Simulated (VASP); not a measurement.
# AgBr (Fm-3m) in VASP: single point with RPBE

Aim: the single point of AgBr with RPBE.

Everything below comes from runs of VASP 6.6.1. Logs are shortened: lines on timing, memory, paths and dates and some standing lists are left out, and cuts for length are marked.

### Step 1. The cell of the first run

The structure is cubic, space group Fm-3m (No. 225). Conventional cell: a = 5.740 Å, b = 5.740 Å, c = 5.740 Å, α = 90.00°, β = 90.00°, γ = 90.00°. Within 3.8 Å of Ag (site symmetry m-3m) lie 6 Br at 2.87 Å. Br (site symmetry m-3m) has 6 Ag at 2.87 Å within 3.8 Å.

### Step 2. Single point, RPBE

Contents of INCAR:

```
PREC     = Accurate       # precision mode
ENCUT    = 520            # plane-wave cutoff, eV
EDIFF    = 1E-6           # SCF threshold, eV
ISMEAR   = 0              # smearing method
SIGMA    = 0.1            # smearing width, eV
LREAL    = False          # projectors in reciprocal space
LASPH    = True           # aspherical terms in the spheres
NELM     = 60             # most SCF steps
ALGO     = Normal         # electronic algorithm
ISIF     = 2              # what is computed and relaxed
LWAVE    = False          # write WAVECAR
LCHARG   = True           # write CHGCAR
GGA      = RP             # functional
LELF     = True           # ELF
LVHAR    = True         
NBANDS   = 16             # bands
```

Contents of KPOINTS:

```
regular mesh
0
Gamma
  6 6 6
```

Contents of POSCAR:

```
AgBr
1.0
    0.0000000000      2.8701500000      2.8701500000
    2.8701500000      0.0000000000      2.8701500000
    2.8701500000      2.8701500000      0.0000000000
Ag Br
1 1
Direct
    0.0000000000      0.0000000000      0.0000000000
    0.5000000000      0.5000000000      0.5000000000
```

Potentials or basis: VASP PAW PBE potentials, release 64 (Ag, Br).

Run with:

```
$ cat potpaw_PBE.64/Ag/POTCAR potpaw_PBE.64/Br/POTCAR > POTCAR
$ mpirun -np 1 vasp_std > vasp.out
```

OUTCAR:

```text
PREC = Accurate
   ENCUT = 520
   EDIFF = 1E-6
   ISMEAR = 0
   LREAL = False
   LASPH = True
   NELM = 60
   ISIF = 2
   GGA = RP

 ion  position               nearest neighbor table
   1  0.000  0.000  0.000-   2 2.87   2 2.87   2 2.87   2 2.87   2 2.87   2 2.87
   2  0.500  0.500  0.500-   1 2.87   1 2.87   1 2.87   1 2.87   1 2.87   1 2.87

  LATTYP: Found a face centered cubic cell.
 ALAT       =     5.7403000000

  Lattice vectors:

 A1 = (   0.0000000000,   2.8701500000,   2.8701500000)
 A2 = (   2.8701500000,   0.0000000000,   2.8701500000)
 A3 = (   2.8701500000,   2.8701500000,   0.0000000000)

Analysis of symmetry for initial positions (statically):
=====================================================================
 Subroutine PRICEL returns:
 Original cell was already a primitive cell.

 Routine SETGRP: Setting up the symmetry group for a
 face centered cubic supercell.

 Subroutine GETGRP returns: Found 48 space group operations
 (whereof 48 operations were pure point group operations)
 out of a pool of 48 trial point group operations.

The static configuration has the point symmetry O_h .

Analysis of symmetry for dynamics (positions and initial velocities):
=====================================================================
 Subroutine PRICEL returns:
 Original cell was already a primitive cell.

 Routine SETGRP: Setting up the symmetry group for a
 face centered cubic supercell.

 Subroutine GETGRP returns: Found 48 space group operations
 (whereof 48 operations were pure point group operations)
 out of a pool of 48 trial point group operations.

The dynamic configuration has the point symmetry O_h .

 Subroutine INISYM returns: Found 48 space group operations
 (whereof 48 operations are pure point group operations),
 and found     1 'primitive' translations

----------------------------------------------------------------------------------------

                                     Primitive cell

  volume of cell :      47.2872

  direct lattice vectors                    reciprocal lattice vectors
     0.000000000  2.870150000  2.870150000    -0.174206923  0.174206923  0.174206923
     2.870150000  0.000000000  2.870150000     0.174206923 -0.174206923  0.174206923
     2.870150000  2.870150000  0.000000000     0.174206923  0.174206923 -0.174206923

  length of vectors
     4.059005056  4.059005056  4.059005056     0.301735242  0.301735242  0.301735242

  position of ions in fractional coordinates (direct lattice)
     0.000000000  0.000000000  0.000000000
     0.500000000  0.500000000  0.500000000

  ion indices of the primitive-cell ions
   primitive index   ion index
                 1           1
                 2           2

----------------------------------------------------------------------------------------

 KPOINTS: regular mesh

Automatic generation of k-mesh.
 Grid dimensions read from file:
 generate k-points for:    6    6    6

 Generating k-lattice:

  Cartesian coordinates                     Fractional coordinates (reciprocal lattice)
    -0.029034487  0.029034487  0.029034487     0.166666667  0.000000000  0.000000000
     0.029034487 -0.029034487  0.029034487     0.000000000  0.166666667  0.000000000
     0.029034487  0.029034487 -0.029034487     0.000000000  0.000000000  0.166666667

  Length of vectors
     0.050289207  0.050289207  0.050289207

  Shift w.r.t. Gamma in fractional coordinates (k-lattice)
     0.000000000  0.000000000  0.000000000

 Subroutine IBZKPT returns following result:
 ===========================================

 Found     16 irreducible k-points:

 Following reciprocal coordinates:
            Coordinates               Weight
  0.000000  0.000000  0.000000      1.000000
  0.166667  0.000000  0.000000      8.000000
  0.333333  0.000000  0.000000      8.000000
  0.500000  0.000000  0.000000      4.000000
  0.166667  0.166667  0.000000      6.000000
  0.333333  0.166667  0.000000     24.000000
[... 8 lines left out ...]
 -0.333333  0.333333  0.166667     24.000000
 -0.333333  0.500000  0.166667     12.000000
   k-points           NKPTS =     16   k-points in BZ     NKDIM =     16   number of bands    NBANDS=     16
   number of dos      NEDOS =    301   number of ions     NIONS =      2
   total plane-waves  NPLWV =  27000
   dimension x,y,z NGX =    30 NGY =   30 NGZ =   30
   dimension x,y,z NGXF=    60 NGYF=   60 NGZF=   60
   ions per type =               1   1
   NGX,Y,Z   is equivalent  to a cutoff of  12.29, 12.29, 12.29 a.u.
   NGXF,Y,Z  is equivalent  to a cutoff of  24.57, 24.57, 24.57 a.u.
 SYSTEM =  unknown system
   PREC   = accura    normal or accurate (medium, high low for compatibility)
   ISTART =      0    job   : 0-new  1-cont  2-samecut
   ICHARG =      2    charge: 1-file 2-atom 10-const
   ISPIN  =      1    spin polarized calculation?
   LNONCOLLINEAR =      F non collinear calculations
   LSORBIT =      F    spin-orbit coupling
   LASPH  =      T    aspherical Exc in radial PAW
   ENCUT  =  520.0 eV  38.22 Ry    6.18 a.u.   7.55  7.55  7.55*2*pi/ulx,y,z
   NELM   =     60;   NELMIN=  2; NELMDL= -5     # of ELM steps
   EDIFF  = 0.1E-05   stopping-criterion for ELM
   LREAL  =      F    real-space projection
   EDIFFG = 0.1E-04   stopping-criterion for IOM
   NSW    =      0    number of steps for IOM
   IBRION =     -1    ionic relax: 0-MD 1-quasi-New 2-CG
   NFREE  =      0    steps in history (QN), initial steepest desc. (CG)
   ISIF   =      2    stress and relaxation
   ISYM   =      2    0-nonsym 1-usesym 2-fastsym
   POTIM  = 0.5000    time-step for ionic-motion
   TEBEG  =    0.0;   TEEND  =   0.0 temperature during run
   PSTRESS=    0.0 pullay stress
   NELECT =      18.0000    total number of electrons
   NUPDOWN=      -1.0000    fix difference up-down
   EMIN   =  10.00;   EMAX   =-10.00  energy-range for DOS
   EFERMI =   0.00;   METHOD = LEGACY
   ISMEAR =     0;   SIGMA  =   0.10  broadening in eV -4-tet -1-fermi 0-gaus
   EFERMI_NEDOS =   21; number of points for ismear=-14 and -15
   IALGO  =     38    algorithm
   IMIX   =      4    mixing-type and parameters
     AMIX     =   0.40;   BMIX     =  1.00
     AMIX_MAG =   1.60;   BMIX_MAG =  1.00
  volume/ion in A,a.u.               =      23.64       159.55
  Fermi-wavevector in a.u.,A,eV,Ry     =   1.186454  2.242074 19.152570  1.407674
  Thomas-Fermi vector in A             =   2.322627
   LORBIT       =      0    0 simple, 1 ext, 2 COOP (PROOUT), +10 PAW based schemes
   GGA     = RP    functional components
   LHFCALC =     F    Hartree Fock is set to
   AEXX    =    0.0000 exact exchange contribution
   IVDW    =     0    specifies the selected vdW correction
   LEPSILON=     F    determine dielectric tensor
   LRPA    =     F    only Hartree local field effects (RPA)
 non-spin polarized calculation
 Gauss-broadening in eV      SIGMA  =   0.10
  energy-cutoff  :      520.00
  volume of cell :       47.29
 maximum number of plane-waves:      1303
   NGX = 15   NGY = 15   NGZ = 15

 number of electron      18.0000002 magnetization

 Free energy of the ion-electron system (eV)
  ---------------------------------------------------
  ext. energy  EPLUGINS =         0.00000000
  ---------------------------------------------------
  free energy    TOTEN  =        -4.22105716 eV

  energy without entropy =       -4.22105716  energy(sigma->0) =       -4.22105716

 E-fermi :   4.1728     XC(G=0):  -9.6542

 val. band max:        3.7427296027   @ k =   0.5000   0.0000   0.0000
 cond. band min:       4.5811029754   @ k =   0.0000   0.0000   0.0000
 fundamental gap:      0.8383733727
 Fermi energy:         4.1728254117

 k-point     1 :       0.0000    0.0000    0.0000
  band No.  band energies     occupation
      1     -11.3058      2.00000
      2       0.9714      2.00000
      3       0.9714      2.00000
      4       0.9721      2.00000
      5       0.9721      2.00000
      6       0.9721      2.00000
[... 8 lines left out ...]
     15      15.6763      0.00000
     16      15.6763      0.00000

 k-point     2 :       0.1667    0.0000    0.0000
  band No.  band energies     occupation
      1     -11.2022      2.00000
      2       0.3118      2.00000
      3       0.3814      2.00000
      4       0.3814      2.00000
      5       1.0444      2.00000
      6       1.0444      2.00000
[... 8 lines left out ...]
     15      14.7608      0.00000
     16      15.1495      0.00000

 k-point     3 :       0.3333    0.0000    0.0000
  band No.  band energies     occupation
      1     -10.9805      2.00000
      2      -0.9568      2.00000
      3      -0.2043      2.00000
      4      -0.2043      2.00000
      5       1.1949      2.00000
      6       1.1949      2.00000
[... 8 lines left out ...]
     15      15.8119      0.00000
     16      15.8119      0.00000

 k-point     4 :       0.5000    0.0000    0.0000
  band No.  band energies     occupation
      1     -10.8613      2.00000
      2      -1.4782      2.00000
      3      -0.4153      2.00000
      4      -0.4153      2.00000
      5       1.2731      2.00000
      6       1.2731      2.00000
[... 8 lines left out ...]
     15      16.9459      0.00000
     16      16.9459      0.00000
[... 172 lines left out ...]
 k-point    14 :       0.5000    0.3333    0.1667
  band No.  band energies     occupation
      1     -10.8796      2.00000
      2      -0.8845      2.00000
      3      -0.2023      2.00000
      4       0.1503      2.00000
      5       1.1628      2.00000
      6       1.2757      2.00000
[... 8 lines left out ...]
     15      17.6584      0.00000
     16      18.9636      0.00000

 k-point    15 :      -0.3333    0.3333    0.1667
  band No.  band energies     occupation
      1     -10.8156      2.00000
      2      -0.7861      2.00000
      3      -0.2561      2.00000
      4      -0.2308      2.00000
      5       1.2301      2.00000
      6       1.2925      2.00000
[... 8 lines left out ...]
     15      16.6202      0.00000
     16      18.4469      0.00000

 k-point    16 :      -0.3333    0.5000    0.1667
  band No.  band energies     occupation
      1     -10.8082      2.00000
      2      -0.3625      2.00000
      3      -0.2425      2.00000
      4       0.0950      2.00000
      5       1.3756      2.00000
      6       1.3794      2.00000
[... 8 lines left out ...]
     15      17.4884      0.00000
     16      18.5768      0.00000

------------------------ aborting loop because EDIFF is reached ----------------------------------------

  FORCE on cell =-STRESS in cart. coord.  units (eV):
  Direction    XX          YY          ZZ          XY          YZ          ZX
  --------------------------------------------------------------------------------------
  -------------------------------------------------------------------------------------
  Total        1.4969684      1.4969684      1.4969684     -0.0000000      0.0000000     -0.0000000
  in kB       50.7200213     50.7200213     50.7200213     -0.0000000      0.0000000     -0.0000000
  external PRESSURE =      50.7200213 kB  Pullay stress =       0.0000000 kB

 VOLUME and BASIS-vectors are now :
 -----------------------------------------------------------------------------
  energy-cutoff  :      520.00
  volume of cell :       47.29
      direct lattice vectors                 reciprocal lattice vectors
     0.000000000  2.870150000  2.870150000    -0.174206923  0.174206923  0.174206923
     2.870150000  0.000000000  2.870150000     0.174206923 -0.174206923  0.174206923
     2.870150000  2.870150000  0.000000000     0.174206923  0.174206923 -0.174206923

 POSITION                                       TOTAL-FORCE (eV/Angst)
 -----------------------------------------------------------------------------------
      0.00000      0.00000      0.00000         0.000000      0.000000      0.000000
      2.87015      2.87015      2.87015         0.000000      0.000000     -0.000000
 -----------------------------------------------------------------------------------
    total drift:                               -0.000000      0.000000      0.000000

  FREE ENERGIE OF THE ION-ELECTRON SYSTEM (eV)
  ---------------------------------------------------
  free  energy   TOTEN  =        -4.2210571638 eV

  energy  without entropy=       -4.2210571638  energy(sigma->0) =       -4.22105716
```

Wall time 23 s (1 thread of Intel Xeon 8259CL, shared host); peak memory 0.17 GiB.

What came out:

```
Free energy            : -4.2211 eV
Pressure               : 5.1 GPa
Band gap on the k mesh : 0.84 eV, indirect (least direct gap 2.78 eV)
```

Caveat: the PAW data sets were made with another functional, which shifts forces and pressure a little.
